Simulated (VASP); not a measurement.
Here is a VASP 6.6.1 calculation.

The input POSCAR:

```
Ir3Rh
1.0
    3.8403400000      0.0000000000      0.0000000000
    0.0000000000      3.8403400000      0.0000000000
    0.0000000000      0.0000000000      3.8403400000
Ir Rh
3 1
Direct
    0.4974952319     -0.0035186625      0.5038206227
   -0.0025408200      0.4965542307      0.5038326672
    0.4974527522      0.4965752263      0.0037987045
   -0.0025283619     -0.0035118688      0.0037837395
```

The input INCAR.step1:

```
SYSTEM = Ir3Rh
PREC     = Accurate       ! precision mode
ENCUT    = 550            ! plane-wave cutoff, eV
ISMEAR   = -1             ! smearing method
SIGMA    = 0.15           ! smearing width, eV
LREAL    = .FALSE.        ! projectors in reciprocal space
LASPH    = .TRUE.         ! aspherical terms in the spheres
NELM     = 120            ! most SCF steps
NBANDS   = 29             ! bands
GGA      = PE             ! functional
ALGO     = Normal         ! electronic algorithm
EDIFF    = 1E-5           ! SCF threshold, eV
LWAVE    = .TRUE.         ! write WAVECAR
LCHARG   = .FALSE.        ! write CHGCAR
GGA_COMPAT= .FALSE.
```

The input INCAR.step2:

```
SYSTEM = Ir3Rh
PREC     = Accurate       ! precision mode
ENCUT    = 550            ! plane-wave cutoff, eV
EDIFF    = 1E-6           ! SCF threshold, eV
ISMEAR   = -1             ! smearing method
SIGMA    = 0.15           ! smearing width, eV
LREAL    = .FALSE.        ! projectors in reciprocal space
LASPH    = .TRUE.         ! aspherical terms in the spheres
NELM     = 120            ! most SCF steps
ALGO     = Normal         ! electronic algorithm
ISIF     = 2              ! what is computed and relaxed
LWAVE    = .FALSE.        ! write WAVECAR
LCHARG   = .TRUE.         ! write CHGCAR
METAGGA  = R2SCAN         ! meta-GGA
LMIXTAU  = .TRUE.       
LELF     = .TRUE.         ! ELF
LVHAR    = .TRUE.       
NBANDS   = 29             ! bands
ISTART   = 1            
GGA_COMPAT= .FALSE.
```

The input KPOINTS:

```
regular mesh
0
G
  4 4 4
  0 0 0
```

Potentials or basis: VASP PAW PBE potentials, release 64 (Ir, Rh_pv).

Run with:

```console
$ cat potpaw_PBE.64/Ir/POTCAR potpaw_PBE.64/Rh_pv/POTCAR > POTCAR
$ cp INCAR.step1 INCAR
$ mpirun -np 1 vasp_std > vasp.out
$ cp INCAR.step2 INCAR
$ mpirun -np 1 vasp_std > vasp.out
```

(1) Estimate the pressure.

(2) Predict the largest force.

(3) Predict the band gap on the k mesh.

Answers

(1) 2.2 GPa.

(2) 0.003 eV/Å.

(3) zero (bands 21 and 22 overlap by 2.30 eV).

Caveat: the k points lie up to 0.41 Å⁻¹ apart, too coarse for converged energies and pressures of a metal; the PAW data sets were made with another functional, which shifts forces and pressure a little; spin-orbit coupling is left out, which moves the levels of the heavy elements.

The r2SCAN single point behind this (4 atoms in its input) needed 1.8 min (wall time) on one MPI rank of Intel Xeon 6975P-C (Granite Rapids). The host was shared, so the time is rough.
